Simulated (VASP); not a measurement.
# Bi4Te3 (Pilsenite) with LDA: from relaxation to properties

Aim: relax Bi4Te3 (Pilsenite) with LDA, compute its properties on that cell and hold them against experiment. The steps: full relaxation (LDA), second relaxation, single point with fields (LDA), bands along the symmetry lines (LDA), density of states (LDA), optical spectrum (LDA) and self-consistent run (LDA), changed input. The start is a cell from a database of measured crystal structures.

Program: VASP 6.6.1. Level of theory: LDA; plane waves and PAW (Bi_d, Te). Results are calculated unless marked as measured.

Experimental background.

“Bulk and surface electronic structure of Bi4Te3 from GW calculations and photoemission experiments” (2022, arxiv:2204.08856) quotes from earlier work for Bi4Te3, rhombohedral natural superlattice of Bi2Te3 quintuple layers and Bi bilayers (bulk crystal): lattice constant a (a, hexagonal setting) 4.451 Å [literature value quoted in supplement; temperature not stated]; lattice constant c (c, hexagonal setting) 41.888 Å [literature value quoted in supplement; temperature not stated].

## (1) Starting point

Before any relaxation, the start is as follows. Symmetry: R-3m, No. 166, trigonal system. The conventional cell has a = 4.451 Å, b = 4.451 Å, c = 41.888 Å, α = 90.00°, β = 90.00°, γ = 120.00°. Nearest to Bi lie 6 Te at 3.12 to 3.33 Å. Nearest to Bi lie 3 Bi at 3.10 Å and 3 Te at 3.40 Å. Nearest to Te lie 6 Bi at 3.33 Å. Nearest to Te lie 6 Bi at 3.12 to 3.40 Å. Farther neighbours and most contacts between anions are not listed.

## (2) Full relaxation (LDA)

Properties are meant for the cell that this level of theory prefers, so cell and atoms are relaxed first (ISIF = 3) until forces and stress are small; EDIFFG sets the threshold. LDA, the lowest rung, knows the local density alone.

File INCAR:

```
SYSTEM = Bi4Te3
PREC = Accurate
ENCUT = 400
EDIFF = 1E-06
NELM = 100
ISMEAR = 1
SIGMA = 0.2
LREAL = .FALSE.
ALGO = Normal
GGA = CA
NBANDS = 48
LORBIT = 11
LWAVE = .FALSE.
LCHARG = .FALSE.
KPAR = 4
IBRION = 2
NSW = 60
ISIF = 3
EDIFFG = -0.01
```

File POSCAR:

```
Bi4Te3
1.0
   -4.4510000000      0.0000000000      0.0000000000
    2.2255000000     -3.8546790723      0.0000000000
    2.2255000000      1.2848930241     13.9626666667
Bi Te
4 3
Direct
    0.4343333334      0.7171666667      0.1515000001
    0.5656666666      0.2828333333      0.8484999999
    0.2920000000      0.1460000000      0.4380000000
    0.7080000000      0.8540000000      0.5620000000
    0.0000000000      0.0000000000      0.0000000000
    0.8520666666      0.4260333333      0.2780999999
    0.1479333334      0.5739666667      0.7219000001
```

File KPOINTS:

```
Automatic mesh
0
Gamma
7 7 7
0 0 0
```

PAW data sets: Bi_d and Te (LDA family, release 64).

On the command line:

```console
> mpirun -np 4 vasp_std
```

The program printed:

```text
[banner, memory and clock lines left out]
running    4 mpi-ranks, on    1 nodes
 distrk:  each k-point on    1 cores,    4 groups
 distr:  one band on    1 cores,    1 groups

 POSCAR found type information on POSCAR BiTe
 POSCAR found :  2 types and       7 ions
 LDA part: xc-table for (Slater(with rela. corr.)+CA(PZ))
 , standard interpolation
 POSCAR, INCAR and KPOINTS ok, starting setup
 FFT: planning ... GRIDC
 FFT: planning ... GRID_SOFT
 FFT: planning ... GRID
 WAVECAR not read
 entering main loop
       N       E                     dE             d eps       ncg     rms          rms(c)
DAV:   1     0.764072013545E+03    0.76407E+03   -0.32198E+04  4224   0.141E+03
DAV:   2     0.616124867913E+02   -0.70246E+03   -0.68494E+03  4320   0.415E+02
DAV:   3    -0.264295106619E+02   -0.88042E+02   -0.85002E+02  5192   0.168E+02
DAV:   4    -0.307283117440E+02   -0.42988E+01   -0.42619E+01  4832   0.395E+01
DAV:   5    -0.309474920009E+02   -0.21918E+00   -0.21906E+00  5904   0.846E+00    0.804E+00
DAV:   6    -0.306113364934E+02    0.33616E+00   -0.72055E-01  5168   0.586E+00    0.598E+00
DAV:   7    -0.306084244077E+02    0.29121E-02   -0.31152E-01  4608   0.289E+00    0.194E+00
DAV:   8    -0.305925655037E+02    0.15859E-01   -0.92877E-02  4680   0.138E+00    0.413E-01
DAV:   9    -0.305920044363E+02    0.56107E-03   -0.18005E-02  4816   0.599E-01    0.274E-01
DAV:  10    -0.305919422525E+02    0.62184E-04   -0.35573E-03  4824   0.318E-01    0.768E-02
DAV:  11    -0.305919268356E+02    0.15417E-04   -0.60670E-04  4936   0.124E-01    0.523E-02
DAV:  12    -0.305919269246E+02   -0.89023E-07   -0.67844E-05  4888   0.422E-02    0.219E-02
DAV:  13    -0.305919274352E+02   -0.51064E-06   -0.12534E-05  5176   0.150E-02    0.781E-03
DAV:  14    -0.305919275330E+02   -0.97802E-07   -0.81741E-07  2592   0.465E-03
   1 F= -.30591928E+02 E0= -.30594043E+02  d E =-.305919E+02
 curvature:   0.00 expect dE= 0.000E+00 dE for cont linesearch  0.000E+00
 trial: gam= 0.00000 g(F)=  0.434E-01 g(S)=  0.323E+00 ort = 0.000E+00 (trialstep = 0.100E+01)
 search vector abs. value=  0.366E+00
 bond charge predicted
       N       E                     dE             d eps       ncg     rms          rms(c)
DAV:   1    -0.358216181782E+02   -0.52297E+01   -0.14588E+02  5408   0.102E+02    0.131E+01
DAV:   2    -0.314351100234E+02    0.43865E+01   -0.11465E+01  5288   0.308E+01    0.500E+00
DAV:   3    -0.306724603739E+02    0.76265E+00   -0.25797E+00  5464   0.142E+01    0.971E-01
DAV:   4    -0.306610997987E+02    0.11361E-01   -0.19350E-01  6016   0.294E+00    0.703E-01
DAV:   5    -0.306629758546E+02   -0.18761E-02   -0.57139E-03  5008   0.433E-01    0.610E-01
DAV:   6    -0.306652426397E+02   -0.22668E-02   -0.57551E-03  5544   0.503E-01    0.138E-01
DAV:   7    -0.306653722935E+02   -0.12965E-03   -0.12232E-03  5720   0.201E-01    0.752E-02
DAV:   8    -0.306653562033E+02    0.16090E-04   -0.16729E-04  5496   0.759E-02    0.285E-02
DAV:   9    -0.306653546531E+02    0.15502E-05   -0.50857E-05  4320   0.248E-02    0.199E-02
DAV:  10    -0.306653541935E+02    0.45959E-06   -0.43002E-06  4000   0.118E-02
   2 F= -.30665354E+02 E0= -.30666678E+02  d E =-.734267E-01
[... from here on, the cycles between the ionic steps are left out ...]
   3 F= -.30710447E+02 E0= -.30712056E+02  d E =-.118519E+00
   4 F= -.30726519E+02 E0= -.30728038E+02  d E =-.160722E-01
   5 F= -.30748808E+02 E0= -.30750241E+02  d E =-.383617E-01
   6 F= -.30761419E+02 E0= -.30762868E+02  d E =-.126111E-01
   7 F= -.30770063E+02 E0= -.30771540E+02  d E =-.212543E-01
   8 F= -.30771839E+02 E0= -.30773226E+02  d E =-.177628E-02
   9 F= -.30772437E+02 E0= -.30773853E+02  d E =-.237425E-02
  10 F= -.30774542E+02 E0= -.30775943E+02  d E =-.210535E-02
  11 F= -.30774561E+02 E0= -.30775963E+02  d E =-.212407E-02
  12 F= -.30774558E+02 E0= -.30775960E+02  d E =-.212071E-02
 curvature:  -1.71 expect dE=-0.758E-04 dE for cont linesearch -0.805E-06
 ZBRENT: accuracy reached
 trial: gam=-0.01906 g(F)=  0.304E-04 g(S)=  0.138E-04 ort = 0.600E-04 (trialstep = 0.151E+01)
 search vector abs. value=  0.448E-04
 bond charge predicted
       N       E                     dE             d eps       ncg     rms          rms(c)
DAV:   1    -0.307749500212E+02   -0.39248E-03   -0.31854E-02  6096   0.113E+00    0.106E-01
DAV:   2    -0.307746604374E+02    0.28958E-03   -0.89504E-04  5264   0.265E-01    0.437E-02
DAV:   3    -0.307745996175E+02    0.60820E-04   -0.26577E-04  5440   0.140E-01    0.103E-02
DAV:   4    -0.307745997334E+02   -0.11594E-06   -0.12762E-05  5328   0.200E-02    0.681E-03
DAV:   5    -0.307745998427E+02   -0.10928E-06   -0.13973E-06  2752   0.628E-03
  13 F= -.30774600E+02 E0= -.30776002E+02  d E =-.423360E-04
 trial-energy change:   -0.000042  1 .order   -0.000052   -0.000065   -0.000039
 step:   3.7480(harm=  3.7480)  dis= 0.00298  next Energy=   -30.774638 (dE=-0.808E-04)
 reached required accuracy - stopping structural energy minimisation
```

Wall time 5.7 min (4 MPI ranks of AMD EPYC 9R45, shared host); peak memory 1.6 GiB.

Lines that name or quote the potential files are left out of all logs, and their timing lines are given in words.

OUTCAR, selected parts (step 2):

```text
ion  position               nearest neighbor table
   1  0.434  0.717  0.152-   6 3.12   6 3.12   6 3.12   5 3.33   5 3.33   5 3.33
   2  0.566  0.283  0.848-   7 3.12   7 3.12   7 3.12   5 3.33   5 3.33   5 3.33
   3  0.292  0.146  0.438-   4 3.10   4 3.10   4 3.10   6 3.40   6 3.40   6 3.40
   4  0.708  0.854  0.562-   3 3.10   3 3.10   3 3.10   7 3.40   7 3.40   7 3.40
   5  0.000  0.000  0.000-   1 3.33   2 3.33   2 3.33   1 3.33   2 3.33   1 3.33
   6  0.852  0.426  0.278-   1 3.12   1 3.12   1 3.12   3 3.40   3 3.40   3 3.40
   7  0.148  0.574  0.722-   2 3.12   2 3.12   2 3.12   4 3.40   4 3.40   4 3.40

  LATTYP: Found a trigonal (rhomboedric) cell.
 ALAT       =    14.1971779160
 COS(alpha) =     0.9508547959

 Subroutine GETGRP returns: Found 12 space group operations
 (whereof 12 operations were pure point group operations)

The static configuration has the point symmetry D_3d.

 Found     44 irreducible k-points:

   k-points           NKPTS =     44   k-points in BZ     NKDIM =     44   number of bands    NBANDS=     48

   dimension x,y,z NGX =    30 NGY =   30 NGZ =   96
   dimension x,y,z NGXF=    60 NGYF=   60 NGZF=  192

   ENCUT  =  400.0 eV  29.40 Ry    5.42 a.u.   7.26  7.26 23.15*2*pi/ulx,y,z

   NELECT =      78.0000    total number of electrons

 k-points in reciprocal lattice and weights: Automatic mesh
   0.00000000  0.00000000  0.00000000       0.003
   0.14285714 -0.00000000  0.00000000       0.017
   0.28571429  0.00000000  0.00000000       0.017
   0.42857143  0.00000000  0.00000000       0.017
   0.00000000  0.14285714  0.00000000       0.017
   0.14285714  0.14285714  0.00000000       0.035
   0.28571429  0.14285714  0.00000000       0.035
   0.42857143  0.14285714 -0.00000000       0.017
   0.00000000  0.28571429  0.00000000       0.017
[...]
0.00000000  0.00000000  0.42857143       0.006
   0.14285714 -0.00000000  0.42857143       0.017

 average (electrostatic) potential at core
       1-104.8642       2-104.8642       3-104.0152       4-104.0152       5 -88.6351
       6 -88.8099       7 -88.8099

 E-fermi :   6.7542

 k-point     1 :       0.0000    0.0000    0.0000
  band No.  band energies     occupation
    ...
     35       5.1151      2.00000
     36       5.1151      2.00000
     37       6.0215      2.00000
     38       6.0215      2.00000
     39       6.2586      2.00255
     40       7.2097     -0.00590
     41       7.2097     -0.00590
     42       7.5192     -0.00000
     43       7.6093     -0.00000
     44       7.8089     -0.00000
    ...

 k-point     2 :       0.1429   -0.0000    0.0000
  band No.  band energies     occupation
    ...
     35       5.1531      2.00000
     36       5.1753      2.00000
     37       5.8096      2.00000
     38       5.8642      2.00000
     39       6.3281      2.01025
     40       7.1389     -0.02032
     41       7.2478     -0.00267
     42       7.8363     -0.00000
     43       8.2618     -0.00000
     44       8.4941     -0.00000
    ...

 k-point     3 :       0.2857    0.0000    0.0000
  band No.  band energies     occupation
    ...
     35       4.8380      2.00000
     36       4.8523      2.00000
     37       5.5168      2.00000
     38       5.7541      2.00000
     39       6.0634      2.00001
     40       7.4052     -0.00004
     41       7.7439     -0.00000
     42       7.7751     -0.00000
     43       8.5393     -0.00000
     44       8.6361     -0.00000
    ...

  Total        0.0274871      0.0274871      0.0522685      0.0000000      0.0000000      0.0000000
  in kB        0.1911135      0.1911135      0.3634144      0.0000000      0.0000000      0.0000000
  external PRESSURE =       0.2485472 kB  Pullay stress =       0.0000000 kB

  energy-cutoff  :      400.00
  volume of cell :      230.43
      direct lattice vectors                 reciprocal lattice vectors
    -4.413270492  0.000000000  0.000000000    -0.226589329 -0.130821410  0.048799139
     2.206635246 -3.822004360  0.000000000     0.000000000 -0.261642820  0.024399569
     2.206635246  1.274001453 13.661443255     0.000000000  0.000000000  0.073198708

 POSITION                                       TOTAL-FORCE (eV/Angst)
 -----------------------------------------------------------------------------------
      0.00000     -2.54800      1.95984         0.000000     -0.000000      0.002857
     -0.00000      0.00000     11.70161        -0.000000      0.000000     -0.002857
      0.00000      0.00000      6.00383        -0.000000     -0.000000      0.006378
     -0.00000     -2.54800      7.65762         0.000000      0.000000     -0.006378
     -0.00000     -0.00000      0.00000        -0.000000      0.000000      0.000000
     -2.20664     -1.27400      3.65739        -0.000000      0.000000     -0.006199
      2.20664     -1.27400     10.00405         0.000000     -0.000000      0.006199
 -----------------------------------------------------------------------------------
    total drift:                                0.000000     -0.000000      0.000000

  FREE ENERGIE OF THE ION-ELECTRON SYSTEM (eV)
  ---------------------------------------------------
  free  energy   TOTEN  =       -30.7745998427 eV

  energy  without entropy=      -30.7788050472  energy(sigma->0) =      -30.77600158

 reached required accuracy - stopping structural energy minimisation

 total charge
# of ion       s       p       d       tot
------------------------------------------
    1        1.595   1.180   9.943  12.718
    2        1.595   1.180   9.943  12.718
    3        1.536   1.370   9.915  12.821
    4        1.536   1.370   9.915  12.821
    5        1.400   1.967   0.028   3.395
    6        1.415   1.919   0.033   3.366
    7        1.415   1.919   0.033   3.366
--------------------------------------------------
tot         10.492  10.906  39.809  61.206

[... 3 further parts left out ...]
```

CONTCAR:

```
Bi4Te3
   1.00000000000000
    -4.4132704919006418    0.0000000000000000    0.0000000000000000
     2.2066352459503209   -3.8220043598121780    0.0000000000000000
     2.2066352459503209    1.2740014532707258   13.6614432552832668
  Bi              Te
     4     3
Direct
     0.4289715996824009    0.7144857998412041    0.1434573995236050
     0.5710284003175992    0.2855142001587960    0.8565426004763950
     0.2929815987593650    0.1464907993796825    0.4394723981390476
     0.7070184012406349    0.8535092006203173    0.5605276018609523
     0.0000000000000000    0.0000000000000000    0.0000000000000000
     0.8451443763028024    0.4225721881513976    0.2677165644541998
     0.1548556236971977    0.5774278118486024    0.7322834355458000
```

This mesh shows a gap, but another run on the same cell finds none, so it misses the points where the bands meet. The run keeps the 12 symmetry operations of its start, so it cannot find a distortion of lower symmetry.

The steps of the relaxation:

| step | energy less that of the first step (eV) | largest force (eV/Å) | pressure (GPa) | volume (Å³) |
| --- | --- | --- | --- | --- |
| 1 | 0.0000 | 0.4623 | -2.60 | 239.56 |
| 2 | -0.0734 | 0.4046 | 2.24 | 220.79 |
| 3 | -0.1185 | 0.3106 | 0.20 | 227.65 |
| 4 | -0.1346 | 0.2349 | 0.14 | 228.06 |
| 5 | -0.1569 | 0.2251 | 0.01 | 229.27 |
| 6 | -0.1695 | 0.1514 | -0.05 | 229.64 |
| 7 | -0.1781 | 0.1267 | -0.14 | 230.31 |
| 8 | -0.1799 | 0.0436 | 0.40 | 228.61 |
| 9 | -0.1805 | 0.0575 | 0.23 | 229.17 |
| 10 | -0.1826 | 0.0238 | -0.01 | 230.43 |
| 11 | -0.1826 | 0.0165 | 0.00 | 230.31 |
| 12 | -0.1826 | 0.0134 | 0.02 | 230.27 |
| 13 | -0.1827 | 0.0064 | 0.02 | 230.43 |

| conventional cell, symmetrised | before | after | change |
| --- | --- | --- | --- |
| a (Å) | 4.451 | 4.413 | -0.8 % |
| b (Å) | 4.451 | 4.413 | -0.8 % |
| c (Å) | 41.888 | 40.984 | -2.2 % |
| volume (Å³/atom) | 34.22 | 32.92 | -3.8 % |

The atoms that moved most (Å, as changes of fractional coordinates times the final cell):

| atom | dx | dy | dz | length |
| --- | --- | --- | --- | --- |
| Te7 | 0.000 | 0.000 | 0.142 | 0.142 |
| Te6 | 0.000 | 0.000 | -0.142 | 0.142 |
| Bi2 | 0.000 | 0.000 | 0.110 | 0.110 |
| Bi1 | 0.000 | 0.000 | -0.110 | 0.110 |
| Bi3 | 0.000 | 0.000 | 0.020 | 0.020 |
| Bi4 | 0.000 | 0.000 | -0.020 | 0.020 |

The relaxed structure:

```xyz
7
Lattice="-4.4133 0.0000 0.0000 2.2066 -3.8220 0.0000 2.2066 1.2740 13.6614" Properties=species:S:1:pos:R:3 pbc="T T T"
Bi    0.0000   -2.5480    1.9598
Bi    0.0000    0.0000   11.7016
Bi    0.0000    0.0000    6.0038
Bi    0.0000   -2.5480    7.6576
Te    0.0000    0.0000    0.0000
Te   -2.2066   -1.2740    3.6574
Te    2.2066   -1.2740   10.0040
```

This step gave:

* electrons: 78
* bands: 48
* irreducible k points: 44
* symmetry operations: 12
* free energy (TOTEN): -30.77 eV
* energy at zero smearing: -30.78 eV
* Fermi energy: 6.754 eV
* pressure: 0.02485 GPa
* SCF cycles over all ionic steps: 102

It ends with a largest force of 0.006 eV/Å and a pressure of 0.02 GPa. The volume lies -3.8 % from that of the database's start, which holds the thermal and zero-point expansion of its experiment. LDA is known to overbind.

(Continued in part 2 of 4.)

[Lines on the potential files, build, host, timing and source positions are cut from VASP's logs without a mark.]

[Logs are printed without paths, hosts, clocks, repeated set-up lines and the standing remarks that a program may print on its own settings, such as how far it seeks lower states.]

[Hosts, paths, dates, database ids (printed as entryN), source tags and the programs' standing remarks are cut or masked in the printed files.]

[A measured line is paired with the nearest computed mode of its activity, which favours agreement.]

[In band tables of VASP the shares of atoms and orbitals are scaled to a sum of 1 inside the atoms' spheres.]
